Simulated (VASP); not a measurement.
# VClO (Pmmn) in VASP: further runs

The runs below take VClO through single point, with PBEsol+U.

All numbers are computed with VASP 6.6.1; they aren't measurements. Logs are shortened: lines on timing, memory, paths and dates and some standing lists are left out, and cuts for length are marked.

### 1 The cell of the first run

The structure is orthorhombic, space group Pmmn (No. 59). Conventional cell: a = 3.300 Å, b = 3.780 Å, c = 7.910 Å, α = 90.00°, β = 90.00°, γ = 90.00°. Within 2.6 Å of V (site symmetry mm2) lie 4 O at 1.97 to 2.08 Å and 2 Cl at 2.36 Å. Cl (site symmetry mm2) has 2 V at 2.36 Å and 1 O at 2.96 Å within 3.1 Å. Within 2.7 Å of O (site symmetry mm2) lie 4 V at 1.97 to 2.08 Å and 4 O at 2.61 Å.

### 2 Single point, PBEsol+U, collinear spin, ferromagnetic start

File INCAR:

```
SYSTEM = VClO
ALGO = Normal
EDIFF = 1E-6
ENCUT = 520
GGA = PS
ISIF = 2
ISMEAR = 0
ISPIN = 2
LASPH = .True.
LCHARG = .True.
LDAU = .True.
LDAUJ = 0.7 0 0
LDAUL = 2 -1 -1
LDAUPRINT = 1
LDAUTYPE = 1
LDAUU = 4 0 0
LELF = .True.
LMAXMIX = 4
LORBIT = 11
LREAL = .False.
LVHAR = .True.
LWAVE = .False.
MAGMOM = 1.49 1.49 0 0 0.01 0.01
NBANDS = 39
NELM = 150
NUPDOWN = 3.6
PREC = Accurate
SIGMA = 0.05
```

File KPOINTS:

```
k-points
0
Gamma
  6 5 3
  0 0 0
```

File POSCAR:

```
VClO
1.0
    3.2999995500      0.0000000000      0.0000000000
    0.0000000000      3.7799994900      0.0000000000
    0.0000000000      0.0000000000      7.9099989300
V Cl O
2 2 2
Direct
    0.0000000000      0.5000000000      0.1148000000
    0.5000000000      0.0000000000      0.8852000000
    0.5000000000      0.5000000000      0.3279000000
    0.0000000000      0.0000000000      0.6721000000
    0.5000000000      0.5000000000      0.9542000000
    0.0000000000      0.0000000000      0.0458000000
```

Potentials or basis: VASP PAW PBE potentials, release 64 (V_sv, Cl, O).

Run with:

```console
> cat potpaw_PBE.64/V_sv/POTCAR potpaw_PBE.64/Cl/POTCAR potpaw_PBE.64/O/POTCAR > POTCAR
> mpirun -np 1 vasp_std > vasp.out
```

OUTCAR:

```text
SYSTEM = VClO
   EDIFF = 1E-6
   ENCUT = 520
   GGA = PS
   ISIF = 2
   ISMEAR = 0
   ISPIN = 2
   LASPH = .True.
   LORBIT = 11
   LREAL = .False.
   NELM = 150
   NUPDOWN = 3.6
   PREC = Accurate

 ion  position               nearest neighbor table
   1  0.000  0.500  0.115-   6 1.97   6 1.97   5 2.08   5 2.08   3 2.36   3 2.36
   2  0.500  0.000  0.885-   5 1.97   5 1.97   6 2.08   6 2.08   4 2.36   4 2.36
   3  0.500  0.500  0.328-   1 2.36   1 2.36
   4  0.000  0.000  0.672-   2 2.36   2 2.36
   5  0.500  0.500  0.954-   2 1.97   2 1.97   1 2.08   1 2.08
   6  0.000  0.000  0.046-   1 1.97   1 1.97   2 2.08   2 2.08

  LATTYP: Found a simple orthorhombic cell.
 ALAT       =     3.2999995500
 B/A-ratio  =     1.1454545471
 C/A-ratio  =     2.3969696996

  Lattice vectors:

 A1 = (   3.2999995500,   0.0000000000,   0.0000000000)
 A2 = (   0.0000000000,   3.7799994900,   0.0000000000)
 A3 = (   0.0000000000,   0.0000000000,   7.9099989300)

Analysis of symmetry for initial positions (statically):
=====================================================================
 Subroutine PRICEL returns:
 Original cell was already a primitive cell.

 Routine SETGRP: Setting up the symmetry group for a
 simple orthorhombic supercell.

 Subroutine GETGRP returns: Found  8 space group operations
 (whereof  4 operations were pure point group operations)
 out of a pool of  8 trial point group operations.

The static configuration has the point symmetry C_2v.
 The point group associated with its full space group is D_2h.

Analysis of symmetry for dynamics (positions and initial velocities):
=====================================================================
 Subroutine PRICEL returns:
 Original cell was already a primitive cell.

 Routine SETGRP: Setting up the symmetry group for a
 simple orthorhombic supercell.

 Subroutine GETGRP returns: Found  8 space group operations
 (whereof  4 operations were pure point group operations)
 out of a pool of  8 trial point group operations.

The dynamic configuration has the point symmetry C_2v.
 The point group associated with its full space group is D_2h.

Analysis of structural, dynamic, and magnetic symmetry:
=====================================================================
 Subroutine PRICEL returns:
 Original cell was already a primitive cell.

 Routine SETGRP: Setting up the symmetry group for a
 simple orthorhombic supercell.

 Subroutine GETGRP returns: Found  8 space group operations
 (whereof  4 operations were pure point group operations)
 out of a pool of  8 trial point group operations.

The overall configuration has the point symmetry C_2v.
 The point group associated with its full space group is D_2h.

 Subroutine INISYM returns: Found  8 space group operations
 (whereof  4 operations are pure point group operations),
 and found     1 'primitive' translations

----------------------------------------------------------------------------------------

                                     Primitive cell

  volume of cell :      98.6693

  direct lattice vectors                    reciprocal lattice vectors
     3.299999550  0.000000000  0.000000000     0.303030344  0.000000000  0.000000000
     0.000000000  3.779999490  0.000000000     0.000000000  0.264550300  0.000000000
     0.000000000  0.000000000  7.909998930     0.000000000  0.000000000  0.126422267

  length of vectors
     3.299999550  3.779999490  7.909998930     0.303030344  0.264550300  0.126422267

  position of ions in fractional coordinates (direct lattice)
[... 156 lines left out ...]
  o =  0.2030  v =  0.0000  0.0000  0.0000  0.0000  0.0000  0.0000  0.0000 -0.4037  0.0000 -0.9149      0.0000  0.0000  0.0000  0.0000  0.0000  0.0000  0.0000  0.0000  0.0000  0.0000
  o =  0.2061  v =  0.0000  0.0000  0.0000  1.0000  0.0000  0.0000  0.0000  0.0000  0.0000  0.0000      0.0000  0.0000  0.0000  0.0000  0.0000  0.0000  0.0000  0.0000  0.0000  0.0000
  o =  0.2241  v =  0.0000  0.0000 -0.2517  0.0000 -0.9678  0.0000  0.0000  0.0000  0.0000  0.0000      0.0000  0.0000  0.0000  0.0000  0.0000  0.0000  0.0000  0.0000  0.0000  0.0000
  o =  0.8525  v =  1.0000  0.0000  0.0000  0.0000  0.0000  0.0000  0.0000  0.0000  0.0000  0.0000      0.0000  0.0000  0.0000  0.0000  0.0000  0.0000  0.0000  0.0000  0.0000  0.0000
  o =  0.9166  v =  0.0000  0.0000 -0.9678  0.0000  0.2517  0.0000  0.0000  0.0000  0.0000  0.0000      0.0000  0.0000  0.0000  0.0000  0.0000  0.0000  0.0000  0.0000  0.0000  0.0000

atom =   2  type =  1  l = 2

 onsite density matrix

spin component  1

  0.8525  0.0000  0.0000  0.0000  0.0000
  0.0000  0.0987  0.0000  0.0000  0.0000
  0.0000  0.0000  0.8727  0.0000 -0.1687
  0.0000  0.0000  0.0000  0.2061  0.0000
  0.0000  0.0000 -0.1687  0.0000  0.2679

spin component  2

  0.0448  0.0000  0.0000  0.0000  0.0000
  0.0000  0.1663  0.0000  0.0000  0.0000
  0.0000  0.0000  0.0648  0.0000  0.0610
  0.0000  0.0000  0.0000  0.1800  0.0000
  0.0000  0.0000  0.0610  0.0000  0.1761

 occupancies and eigenvectors

  o =  0.0379  v =  0.0000  0.0000  0.0000  0.0000  0.0000  0.0000  0.0000  0.9149 -0.0000 -0.4037      0.0000  0.0000  0.0000  0.0000  0.0000  0.0000  0.0000  0.0000  0.0000  0.0000
  o =  0.0448  v =  0.0000  0.0000  0.0000  0.0000  0.0000  1.0000  0.0000  0.0000  0.0000  0.0000      0.0000  0.0000  0.0000  0.0000  0.0000  0.0000  0.0000  0.0000  0.0000  0.0000
  o =  0.0987  v =  0.0000  1.0000  0.0000  0.0000  0.0000  0.0000  0.0000  0.0000  0.0000  0.0000      0.0000  0.0000  0.0000  0.0000  0.0000  0.0000  0.0000  0.0000  0.0000  0.0000
  o =  0.1663  v =  0.0000  0.0000  0.0000  0.0000  0.0000  0.0000  1.0000  0.0000  0.0000  0.0000      0.0000  0.0000  0.0000  0.0000  0.0000  0.0000  0.0000  0.0000  0.0000  0.0000
  o =  0.1800  v =  0.0000  0.0000  0.0000  0.0000  0.0000  0.0000  0.0000  0.0000  1.0000  0.0000      0.0000  0.0000  0.0000  0.0000  0.0000  0.0000  0.0000  0.0000  0.0000  0.0000
  o =  0.2030  v =  0.0000  0.0000  0.0000  0.0000  0.0000  0.0000  0.0000  0.4037 -0.0000  0.9149      0.0000  0.0000  0.0000  0.0000  0.0000  0.0000  0.0000  0.0000  0.0000  0.0000
  o =  0.2061  v =  0.0000  0.0000  0.0000  1.0000  0.0000  0.0000  0.0000  0.0000  0.0000  0.0000      0.0000  0.0000  0.0000  0.0000  0.0000  0.0000  0.0000  0.0000  0.0000  0.0000
  o =  0.2241  v =  0.0000  0.0000 -0.2517  0.0000 -0.9678  0.0000  0.0000  0.0000  0.0000  0.0000      0.0000  0.0000  0.0000  0.0000  0.0000  0.0000  0.0000  0.0000  0.0000  0.0000
  o =  0.8525  v =  1.0000  0.0000  0.0000  0.0000  0.0000  0.0000  0.0000  0.0000  0.0000  0.0000      0.0000  0.0000  0.0000  0.0000  0.0000  0.0000  0.0000  0.0000  0.0000  0.0000
  o =  0.9166  v =  0.0000  0.0000 -0.9678  0.0000  0.2517  0.0000  0.0000  0.0000  0.0000  0.0000      0.0000  0.0000  0.0000  0.0000  0.0000  0.0000  0.0000  0.0000  0.0000  0.0000

 number of electron      51.9999993 magnetization       3.6000022

 Free energy of the ion-electron system (eV)
  ---------------------------------------------------
  ext. energy  EPLUGINS =         0.00000000
  ---------------------------------------------------
  free energy    TOTEN  =       -40.40219298 eV

  energy without entropy =      -40.39473475  energy(sigma->0) =      -40.39846386

 E-fermi :   5.6342     XC(G=0):  -9.9442

 val. band max:        5.6280159726   @ k =   0.3333   0.4000   0.0000
 cond. band min:       3.4482579386   @ k =   0.5000   0.4000   0.3333
 fundamental gap:     -2.1797580340
 Fermi energy:         3.4266340077

 spin component 1

 k-point     1 :       0.0000    0.0000    0.0000
  band No.  band energies     occupation
      1     -61.2308      1.00000
      2     -61.2070      1.00000
      3     -35.2794      1.00000
      4     -35.2436      1.00000
      5     -35.1958      1.00000
      6     -35.1525      1.00000
[... 973 lines left out ...]
     37      12.0976      0.00000
     38      12.0976      0.00000
 Fermi energy:         5.6342445500

 spin component 2

 k-point     1 :       0.0000    0.0000    0.0000
  band No.  band energies     occupation
      1     -59.5502      1.00000
      2     -59.5246      1.00000
      3     -33.8985      1.00000
      4     -33.8093      1.00000
      5     -33.6714      1.00000
      6     -33.5695      1.00000
[... 973 lines left out ...]
     37      12.5297      0.00000
     38      12.5297      0.00000
 [bands above 38 left out]

------------------------ aborting loop because EDIFF is reached ----------------------------------------

  FORCE on cell =-STRESS in cart. coord.  units (eV):
  Direction    XX          YY          ZZ          XY          YZ          ZX
  --------------------------------------------------------------------------------------
  -------------------------------------------------------------------------------------
  Total        2.0600283      1.2036050      1.5721067      0.0000000      0.0000000      0.0000000
  in kB       33.4504312     19.5439577     25.5276333      0.0000000      0.0000000      0.0000000
  external PRESSURE =      26.1740074 kB  Pullay stress =       0.0000000 kB

 VOLUME and BASIS-vectors are now :
 -----------------------------------------------------------------------------
  energy-cutoff  :      520.00
  volume of cell :       98.67
      direct lattice vectors                 reciprocal lattice vectors
     3.299999550  0.000000000  0.000000000     0.303030344  0.000000000  0.000000000
     0.000000000  3.779999490  0.000000000     0.000000000  0.264550300  0.000000000
     0.000000000  0.000000000  7.909998930     0.000000000  0.000000000  0.126422267

 POSITION                                       TOTAL-FORCE (eV/Angst)
 -----------------------------------------------------------------------------------
      0.00000      1.89000      0.90807         0.000000      0.000000      0.208932
      1.65000      0.00000      7.00193         0.000000      0.000000     -0.208932
      1.65000      1.89000      2.59369         0.000000      0.000000      0.167917
      0.00000      0.00000      5.31631         0.000000      0.000000     -0.167917
      1.65000      1.89000      7.54772         0.000000      0.000000      0.043795
      0.00000      0.00000      0.36228         0.000000      0.000000     -0.043795
 -----------------------------------------------------------------------------------
    total drift:                                0.000000      0.000000      0.000000

  FREE ENERGIE OF THE ION-ELECTRON SYSTEM (eV)
  ---------------------------------------------------
  free  energy   TOTEN  =       -40.4021929764 eV

  energy  without entropy=      -40.3947347506  energy(sigma->0) =      -40.39846386

 total charge

# of ion       s       p       d       tot
------------------------------------------
    1        2.231   6.227   2.903  11.361
    2        2.231   6.227   2.903  11.361
    3        1.592   3.532   0.000   5.124
    4        1.592   3.532   0.000   5.124
    5        1.553   3.513   0.000   5.066
    6        1.553   3.513   0.000   5.066
--------------------------------------------------
tot         10.751  26.545   5.805  43.101

 magnetization (x)

# of ion       s       p       d       tot
------------------------------------------
    1        0.017   0.013   1.661   1.691
    2        0.017   0.013   1.661   1.691
    3        0.000  -0.001   0.000  -0.001
    4        0.000  -0.001   0.000  -0.001
    5       -0.001   0.004   0.000   0.003
    6       -0.001   0.004   0.000   0.003
--------------------------------------------------
tot          0.031   0.033   3.322   3.386
```

It took 1.7 min on 1 thread of AMD EPYC 9R45 (Zen 5), shared host; peak memory 0.29 GiB.

Results:

```
Free energy                                           : -40.4022 eV
Pressure                                              : 2.6 GPa
Largest force                                         : 0.209 eV/Å
Net moment                                            : 3.60 μB per cell
Site moments                                          : V +1.69; Cl -0.00; O +0.00 μB
Valence electrons inside the program's atomic spheres : V 11.36; Cl 5.12; O 5.07
```

Forces on the atoms (eV/Å):
```
V    0.000  0.000  0.209
V    0.000  0.000 -0.209
Cl   0.000  0.000  0.168
Cl   0.000  0.000 -0.168
O    0.000  0.000  0.044
O    0.000  0.000 -0.044
```

Eigenvalues of the final occupation matrices:
```tsv
site	spin	trace	eigenvalues
site 1 d	1	2.30	0.10 0.21 0.22 0.85 0.92
site 1 d	2	0.63	0.04 0.04 0.17 0.18 0.20
site 2 d	1	2.30	0.10 0.21 0.22 0.85 0.92
site 2 d	2	0.63	0.04 0.04 0.17 0.18 0.20
```

Caveat: the PAW data sets were made with another functional, which shifts forces and pressure a little; the total moment is fixed, so each spin has its own Fermi level and the state may be an excited one.

### 3 Single point, PBEsol+U, collinear spin, antiferromagnetic start

File INCAR:

```
SYSTEM = VClO
  PREC = Accurate
  ENCUT = 520
  EDIFF = 1E-6
  ISMEAR = 0
  SIGMA = 0.05
  LREAL = .FALSE.
  LASPH = .TRUE.
  NELM = 150
  ALGO = Normal
  ISIF = 2
  LWAVE = .FALSE.
  LCHARG = .FALSE.
  ISPIN = 2
  MAGMOM = 1.47 -1.47 0 0 0 0
  LORBIT = 11
  LMAXMIX = 4
  LDAU = .TRUE.
  LDAUTYPE = 1
  LDAUL = 2 -1 -1
  LDAUU = 4 0 0
  LDAUJ = 0.7 0 0
  LDAUPRINT = 1
  GGA = PS
  NBANDS = 39
```

File KPOINTS:

```
Automatic mesh
0
G
  6 5 3
  0 0 0
```

POSCAR is that of step 2.

Potentials or basis: VASP PAW PBE potentials, release 64 (V_sv, Cl, O).

Run with:

```console
> cat potpaw_PBE.64/V_sv/POTCAR potpaw_PBE.64/Cl/POTCAR potpaw_PBE.64/O/POTCAR > POTCAR
> mpirun -np 1 vasp_std > vasp.out
```

Run time: 1.7 min. Hardware: 1 thread of AMD EPYC 9R45 (Zen 5), shared host; peak memory 0.29 GiB.

It converged, with:

* Free energy: -40.8562 eV
* Pressure: 3.4 GPa
* Largest force: 0.271 eV/Å
* Band gap on the k mesh: 1.76 eV
* Net moment: 0.00 μB per cell
* Site moments: V +1.83, -1.83; Cl -0.00, +0.00; O +0.01, -0.01 μB
* Valence electrons inside the program's atomic spheres: V 11.36; Cl 5.13; O 5.07

Forces in eV/Å, atoms in the order of the input:
```
V    0.000  0.000 -0.012
V    0.000  0.000  0.012
Cl   0.000  0.000  0.271
Cl   0.000  0.000 -0.271
O    0.000  0.000  0.079
O    0.000  0.000 -0.079
```

Stress tensor (GPa, compression positive):
```
3.79 0.00 0.00
0.00 3.61 0.00
0.00 0.00 2.76
```

Levels at points of the mesh, in eV from the valence-band top:
Spin up:
```
           k point  band 23  band 24  band 25  band 26  band 27  band 28  band 29  band 30
(0.00, 0.00, 0.00)    -1.93    -1.45    -1.44    -0.85     2.90     3.35     3.70     3.92
(0.50, 0.00, 0.00)    -2.04    -1.60    -0.41    -0.32     2.44     3.18     3.49     3.99
```
Spin down:
```
           k point  band 23  band 24  band 25  band 26  band 27  band 28  band 29  band 30
(0.00, 0.00, 0.00)    -1.93    -1.45    -1.44    -0.85     2.90     3.35     3.70     3.92
(0.50, 0.00, 0.00)    -2.04    -1.60    -0.41    -0.32     2.44     3.18     3.49     3.99
```

Eigenvalues of the final occupation matrices:
```csv
site,spin,trace,eigenvalues
site 1 d,1,2.37,0.10 0.20 0.22 0.92 0.93
site 1 d,2,0.55,0.04 0.04 0.09 0.19 0.20
site 2 d,1,0.55,0.04 0.04 0.09 0.19 0.20
site 2 d,2,2.37,0.10 0.20 0.22 0.92 0.93
```

Caveat: the cell stands under pressure; the PAW data sets were made with another functional, which shifts forces and pressure a little.

### 4 Single point, PBEsol+U, collinear spin, antiferromagnetic start

File INCAR:

```
  PREC = Accurate
  ENCUT = 520
  EDIFF = 1E-6
  ISMEAR = 0
  SIGMA = 0.05
  LREAL = False
  LASPH = True
  NELM = 150
  ALGO = Normal
  ISIF = 2
  LWAVE = False
  LCHARG = True
  ISPIN = 2
  MAGMOM = 1.47 -1.47 0 0 0 0
  LORBIT = 11
  LMAXMIX = 4
  LDAU = True
  LDAUTYPE = 1
  LDAUL = 2 -1 -1
  LDAUU = 4 0 0
  LDAUJ = 0.7 0 0
  LDAUPRINT = 1
  GGA = PS
  LELF = True
  LVHAR = True
  NBANDS = 39
```

File KPOINTS:

```
regular mesh
0
Gamma
  6 5 3
```

POSCAR is that of step 3.

Run with:

```console
> cat potpaw_PBE.64/V_sv/POTCAR potpaw_PBE.64/Cl/POTCAR potpaw_PBE.64/O/POTCAR > POTCAR
> mpirun -np 1 vasp_std > vasp.out
```

Run time: 1.8 min. Hardware: 1 thread of AMD EPYC 9R45 (Zen 5), shared host; peak memory 0.29 GiB.

Results (log left out):

```
Free energy                                           : -40.8562 eV
Pressure                                              : 3.4 GPa
Largest force                                         : 0.271 eV/Å
Band gap on the k mesh                                : 1.76 eV
Net moment                                            : 0.00 μB per cell
Site moments                                          : V +1.83, -1.83; Cl -0.00, +0.00; O +0.01, -0.01 μB
Valence electrons inside the program's atomic spheres : V 11.36; Cl 5.13; O 5.07
```

Forces on the atoms (eV/Å):
```
V    0.000  0.000 -0.012
V    0.000  0.000  0.012
Cl   0.000  0.000  0.271
Cl   0.000  0.000 -0.271
O    0.000  0.000  0.079
O    0.000  0.000 -0.079
```

Stress tensor (GPa, compression positive):
```
3.79 0.00 0.00
0.00 3.61 0.00
0.00 0.00 2.76
```

Levels at points of the mesh, in eV from the valence-band top:
Spin up:
```tsv
k point	band 22	band 23	band 24	band 25	band 26	band 27	band 28	band 29	band 30	band 31
(0.00, 0.00, 0.00)	-2.04	-1.93	-1.45	-1.44	-0.85	2.90	3.35	3.70	3.92	4.11
(0.50, 0.00, 0.00)	-2.54	-2.04	-1.60	-0.41	-0.32	2.44	3.18	3.49	3.99	4.08
```
Spin down:
```csv
k point,band 24,band 25,band 26,band 27,band 28,band 29
"(0.00, 0.00, 0.00)",-1.45,-1.44,-0.85,2.90,3.35,3.70
"(0.50, 0.00, 0.00)",-1.60,-0.41,-0.32,2.44,3.18,3.49
```

Eigenvalues of the final occupation matrices:
| site | spin | trace | eigenvalues |
| --- | --- | --- | --- |
| site 1 d | 1 | 2.37 | 0.10 0.20 0.22 0.92 0.93 |
| site 1 d | 2 | 0.55 | 0.04 0.04 0.09 0.19 0.20 |
| site 2 d | 1 | 0.55 | 0.04 0.04 0.09 0.19 0.20 |
| site 2 d | 2 | 2.37 | 0.10 0.20 0.22 0.92 0.93 |

Caveat: the cell stands under pressure; the PAW data sets were made with another functional, which shifts forces and pressure a little.
